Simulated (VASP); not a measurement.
# AgB2 (P6/mmm) in VASP: a series of runs

One crystal, AgB2, is run at these levels: r2SCAN; tasks: single point.

Program: VASP 6.6.1. These are calculated values, not measurements. Logs are shortened: lines on timing, memory, paths and dates and some standing lists are left out, and cuts for length are marked.

## 1. Starting point

Symmetry: P6/mmm, No. 191, hexagonal system. Conventional cell: a = 3.000 Å, b = 3.000 Å, c = 3.240 Å, α = 90.00°, β = 90.00°, γ = 120.00°. Ag (site symmetry 6/mmm) has 12 B at 2.37 Å as nearest neighbours. B (site symmetry -6m2) is surrounded by 3 B at 1.73 Å.

## 2. Single point, r2SCAN

INCAR

```
SYSTEM = AgB2
PREC = Accurate
ENCUT = 460
EDIFF = 1E-6
ISMEAR = 0
SIGMA = 0.05
LREAL = Auto
LASPH = .True.
NELM = 100
ALGO = Normal
ISIF = 2
LWAVE = .False.
LCHARG = .False.
METAGGA = R2SCAN
LMIXTAU = .True.
ADDGRID = .False.
```

KPOINTS

```
regular mesh
0
Gamma
  4 4 3
  0 0 0
```

POSCAR

```
AgB2
1.0
    3.0000000000      0.0000000000      0.0000000000
   -1.5000000000      2.5980762114      0.0000000000
    0.0000000000      0.0000000000      3.2400000000
Ag B
1 2
Direct
    0.0000000000      0.0000000000      0.0000000000
    0.6666666667      0.3333333333      0.5000000000
    0.3333333333      0.6666666667      0.5000000000
```

Potentials or basis: VASP PAW PBE potentials, release 64 (Ag, B).

Command:

```bash
> cat potpaw_PBE.64/Ag/POTCAR potpaw_PBE.64/B/POTCAR > POTCAR
> mpirun -np 1 vasp_std > vasp.out
```

OUTCAR:

```text
SYSTEM = AgB2
   PREC = Accurate
   ENCUT = 460
   EDIFF = 1E-6
   ISMEAR = 0
   LREAL = Auto
   LASPH = .True.
   NELM = 100
   ISIF = 2
   METAGGA = R2SCAN

 Found      8 irreducible k-points:

 Following reciprocal coordinates:
            Coordinates               Weight
  0.000000  0.000000  0.000000      1.000000
  0.250000 -0.000000  0.000000      6.000000
  0.500000 -0.000000  0.000000      3.000000
  0.250000  0.250000  0.000000      6.000000
  0.000000  0.000000  0.333333      2.000000
  0.250000 -0.000000  0.333333     12.000000
   k-points           NKPTS =      8   k-points in BZ     NKDIM =      8   number of bands    NBANDS=     12
   number of dos      NEDOS =    301   number of ions     NIONS =      3
   total plane-waves  NPLWV =  13824
   dimension x,y,z NGX =    24 NGY =   24 NGZ =   24
   dimension x,y,z NGXF=    48 NGYF=   48 NGZF=   48
   ions per type =               1   2
   NGX,Y,Z   is equivalent  to a cutoff of  13.30, 13.30, 12.31 a.u.
   NGXF,Y,Z  is equivalent  to a cutoff of  26.60, 26.60, 24.63 a.u.
 SYSTEM =  AgB2
   PREC   = accura    normal or accurate (medium, high low for compatibility)
   ISTART =      0    job   : 0-new  1-cont  2-samecut
   ICHARG =      2    charge: 1-file 2-atom 10-const
   ISPIN  =      1    spin polarized calculation?
   LNONCOLLINEAR =      F non collinear calculations
   LSORBIT =      F    spin-orbit coupling
   LASPH  =      T    aspherical Exc in radial PAW
   ENCUT  =  460.0 eV  33.81 Ry    5.81 a.u.   5.25  5.25  5.67*2*pi/ulx,y,z
   NELM   =    100;   NELMIN=  2; NELMDL= -5     # of ELM steps
   EDIFF  = 0.1E-05   stopping-criterion for ELM
   LREAL  =      T    real-space projection
   EDIFFG = 0.1E-04   stopping-criterion for IOM
   NSW    =      0    number of steps for IOM
   IBRION =     -1    ionic relax: 0-MD 1-quasi-New 2-CG
   NFREE  =      0    steps in history (QN), initial steepest desc. (CG)
   ISIF   =      2    stress and relaxation
   ISYM   =      2    0-nonsym 1-usesym 2-fastsym
   POTIM  = 0.5000    time-step for ionic-motion
   TEBEG  =    0.0;   TEEND  =   0.0 temperature during run
   PSTRESS=    0.0 pullay stress
   NELECT =      17.0000    total number of electrons
   NUPDOWN=      -1.0000    fix difference up-down
   EMIN   =  10.00;   EMAX   =-10.00  energy-range for DOS
   EFERMI =   0.00;   METHOD = LEGACY
   ISMEAR =     0;   SIGMA  =   0.05  broadening in eV -4-tet -1-fermi 0-gaus
   EFERMI_NEDOS =   21; number of points for ismear=-14 and -15
   IALGO  =     38    algorithm
   IMIX   =      4    mixing-type and parameters
     AMIX     =   0.40;   BMIX     =  1.00
     AMIX_MAG =   1.60;   BMIX_MAG =  1.00
  volume/ion in A,a.u.               =       8.42        56.81
  Fermi-wavevector in a.u.,A,eV,Ry     =   1.434779  2.711340 28.008838  2.058591
  Thomas-Fermi vector in A             =   2.554150
   LORBIT       =      0    0 simple, 1 ext, 2 COOP (PROOUT), +10 PAW based schemes
   METAGGA = R2SCAN    functional components
   LHFCALC =     F    Hartree Fock is set to
   AEXX    =    0.0000 exact exchange contribution
   IVDW    =     0    specifies the selected vdW correction
   LEPSILON=     F    determine dielectric tensor
   LRPA    =     F    only Hartree local field effects (RPA)
 non-spin polarized calculation
 Gauss-broadening in eV      SIGMA  =   0.05
  energy-cutoff  :      460.00
  volume of cell :       25.25
 maximum number of plane-waves:       571
 NGX is ok and might be reduce to    24
   NGX = 11   NGY = 11   NGZ = 11

 number of electron      16.9999992 magnetization

 Free energy of the ion-electron system (eV)
  ---------------------------------------------------
  ext. energy  EPLUGINS =         0.00000000
  ---------------------------------------------------
  free energy    TOTEN  =       -32.99391035 eV

  energy without entropy =      -32.98665418  energy(sigma->0) =      -32.99028227

 E-fermi :  10.4532     XC(G=0): -14.2715

 val. band max:       10.4324476024   @ k =   0.2500  -0.0000   0.3333
 cond. band min:      10.5065804729   @ k =   0.5000  -0.0000   0.3333
 fundamental gap:      0.0741328705
 Fermi energy:        10.4531798399

 k-point     1 :       0.0000    0.0000    0.0000
  band No.  band energies     occupation
      1      -4.5306      2.00000
      2       3.3969      2.00000
      3       3.8232      2.00000
      4       3.8233      2.00000
      5       5.4668      2.00000
      6       5.4668      2.00000
      7       7.2860      2.00000
      8      11.7043      0.00000
      9      11.7043      0.00000
     10      16.4938      0.00000
     11      16.4938      0.00000
     12      16.7920      0.00000

 k-point     2 :       0.2500   -0.0000    0.0000
  band No.  band energies     occupation
      1      -3.3001      2.00000
      2       2.8232      2.00000
      3       3.7181      2.00000
      4       3.8308      2.00000
      5       4.5926      2.00000
      6       5.3065      2.00000
      7       8.3427      2.00000
      8       9.1328      2.00000
      9      10.3678      1.98428
     10      16.5215      0.00000
     11      17.9048      0.00000
     12      18.2460      0.00000

 k-point     3 :       0.5000   -0.0000    0.0000
  band No.  band energies     occupation
      1      -0.4034      2.00000
      2       0.1931      2.00000
      3       3.0993      2.00000
      4       3.3395      2.00000
      5       5.1514      2.00000
      6       5.9898      2.00000
      7       7.0432      2.00000
      8       7.2335      2.00000
      9      13.8139      0.00000
     10      15.2240      0.00000
     11      17.3731      0.00000
     12      17.3968      0.00000

 k-point     4 :       0.2500    0.2500    0.0000
  band No.  band energies     occupation
      1      -1.0619      2.00000
      2       1.7039      2.00000
      3       2.8646      2.00000
      4       3.4735      2.00000
      5       4.5808      2.00000
      6       5.4609      2.00000
      7       6.6707      2.00000
      8       7.1750      2.00000
      9      13.7399      0.00000
     10      16.1981      0.00000
     11      18.0102      0.00000
     12      20.4420      0.00000

 k-point     5 :       0.0000    0.0000    0.3333
  band No.  band energies     occupation
      1      -3.1942      2.00000
      2       1.7963      2.00000
      3       4.2865      2.00000
      4       4.2865      2.00000
      5       4.8598      2.00000
      6       4.8598      2.00000
      7       5.8073      2.00000
      8      10.6627      0.00000
      9      10.6627      0.00000
     10      18.0700      0.00000
     11      18.9922      0.00000
     12      18.9922      0.00000

 k-point     6 :       0.2500   -0.0000    0.3333
  band No.  band energies     occupation
      1      -2.2999      2.00000
      2       2.3647      2.00000
      3       3.6834      2.00000
      4       3.9971      2.00000
      5       4.0678      2.00000
      6       5.1450      2.00000
      7       6.5685      2.00000
      8       9.3834      2.00000
      9      10.4324      1.44239
     10      16.3284      0.00000
     11      17.8566      0.00000
     12      21.7705      0.00000

 [... further k-points ...]
[... 5 lines left out ...]
  --------------------------------------------------------------------------------------
  -------------------------------------------------------------------------------------
  Total        6.1394877      6.1394877     13.4105931      0.0000000     -0.0000000      0.0000000
  in kB      389.5153373    389.5153373    850.8253386      0.0000000     -0.0000000      0.0000000
  external PRESSURE =     543.2853377 kB  Pullay stress =       0.0000000 kB

 VOLUME and BASIS-vectors are now :
 -----------------------------------------------------------------------------
  energy-cutoff  :      460.00
  volume of cell :       25.25
      direct lattice vectors                 reciprocal lattice vectors
     3.000000000  0.000000000  0.000000000     0.333333333  0.192450090  0.000000000
    -1.500000000  2.598076211  0.000000000     0.000000000  0.384900179  0.000000000
     0.000000000  0.000000000  3.240000000     0.000000000  0.000000000  0.308641975

 POSITION                                       TOTAL-FORCE (eV/Angst)
 -----------------------------------------------------------------------------------
      0.00000      0.00000      0.00000         0.000000      0.000000      0.000000
      1.50000      0.86603      1.62000        -0.000000      0.000000      0.000000
     -0.00000      1.73205      1.62000         0.000000      0.000000      0.000000
 -----------------------------------------------------------------------------------
    total drift:                               -0.000000      0.000000      0.000000

  FREE ENERGIE OF THE ION-ELECTRON SYSTEM (eV)
  ---------------------------------------------------
  free  energy   TOTEN  =       -32.9939103482 eV

  energy  without entropy=      -32.9866541842  energy(sigma->0) =      -32.99028227
```

stdout:

```text
POSCAR found type information on POSCAR AgB
 POSCAR found :  2 types and       3 ions
 scaLAPACK will be used
 -----------------------------------------------------------------------------
|                                                                             |
|                                                                             |
|     You have a (more or less) 'small supercell' and for smaller cells       |
|     it is recommended to use the reciprocal-space projection scheme!        |
|     The real-space optimization is not efficient for small cells and it     |
|     is also less accurate ...                                               |
|     Therefore, set LREAL=.FALSE. in the INCAR file.                         |
|                                                                             |
 -----------------------------------------------------------------------------

 -----------------------------------------------------------------------------
|                                                                             |
|                                                                             |
|     You enforced a specific xc type in the INCAR file but a different       |
|     I HOPE YOU KNOW WHAT YOU ARE DOING!                                     |
|                                                                             |
 -----------------------------------------------------------------------------

 LDA part: xc-table for (None), standard interpolation
 POSCAR, INCAR and KPOINTS ok, starting setup
 FFT: planning ... GRIDC
 FFT: planning ... GRID_SOFT
 FFT: planning ... GRID
 WAVECAR not read
 entering main loop
```

Wall time 9.8 s (1 thread of Intel Xeon 6975P-C (Granite Rapids), shared host); peak memory 0.14 GiB.

The run converged, but some of its settings lie outside the range that counts as converged, so its numbers aren't taken as properties of the crystal.

Results:

- Free energy: -32.9939 eV
- Pressure: 54.3 GPa
- Band gap on the k mesh: none (metal or under the smearing width)

Caveat: the k mesh is coarse (spacing up to 0.65 Å⁻¹), so the values aren't converged; the pressure on the cell as given is tens of GPa; the PAW data sets were made with another functional, which shifts forces and pressure a little.

## 3. Single point, r2SCAN

INCAR is that of step 2.

KPOINTS is that of step 2.

POSCAR

```
AgB2
1.0
    3.0000000000      0.0000000000      0.0000000000
   -1.5000000000      2.5980762114      0.0000000000
    0.0000000000      0.0000000000      3.2400000000
Ag B
1 2
Direct
    0.0172000000      0.0014340000     -0.0107780000
    0.6537670000      0.3220700000      0.4709270000
    0.3421410000      0.7037590000      0.5156140000
```

Potentials or basis: VASP PAW PBE potentials, release 64 (Ag, B).

Command:

```bash
> cat potpaw_PBE.64/Ag/POTCAR potpaw_PBE.64/B/POTCAR > POTCAR
> mpirun -np 1 vasp_std > vasp.out
```

It took 18 s on 1 thread of Intel Xeon 6975P-C (Granite Rapids), shared host; peak memory 0.15 GiB.

The run converged, but some of its settings lie outside the range that counts as converged, so its numbers aren't taken as properties of the crystal.

What came out:

* Free energy: -32.8802 eV
* Pressure: 57.9 GPa
* Largest force: 1.798 eV/Å
* Band gap on the k mesh: none (metal or under the smearing width)

Caveat: the k mesh is coarse (spacing up to 0.65 Å⁻¹), so the values aren't converged; the PAW data sets were made with another functional, which shifts forces and pressure a little.

## 4. Single point, r2SCAN

INCAR: that of step 3 with these lines changed.

```diff
@@ -3,6 +3,6 @@
 ENCUT = 460
-EDIFF = 1E-6
+EDIFF = 0.01
 ISMEAR = 0
 SIGMA = 0.05
-LREAL = Auto
+LREAL = .False.
 LASPH = .True.
```

KPOINTS is that of step 3.

POSCAR

```
AgB2
1.0
    3.0000000000      0.0000000000      0.0000000000
   -1.5000000000      2.5980762114      0.0000000000
    0.0000000000      0.0000000000      3.2400000000
Ag B
1 2
Direct
    0.0000000000      0.0000000000      0.0000000000
    0.6666666667      0.3333333333      0.5000000000
    0.3333333333      0.6666666667      0.5000000000
```

Command:

```bash
> cat potpaw_PBE.64/Ag/POTCAR potpaw_PBE.64/B/POTCAR > POTCAR
> mpirun -np 1 vasp_std > vasp.out
```

Wall time 5.1 s (1 thread of Intel Xeon 6975P-C (Granite Rapids), shared host); peak memory 0.13 GiB.

The run converged, but some of its settings lie outside the range that counts as converged, so its numbers aren't taken as properties of the crystal.

What came out:

```yaml
Free_energy: -32.9933 eV
Pressure: 49.8 GPa
Band_gap_on_the_k_mesh: none (metal or under the smearing width)
```

Caveat: the k mesh is coarse (spacing up to 0.65 Å⁻¹), so the values aren't converged; the pressure on the cell as given is tens of GPa; the PAW data sets were made with another functional, which shifts forces and pressure a little.
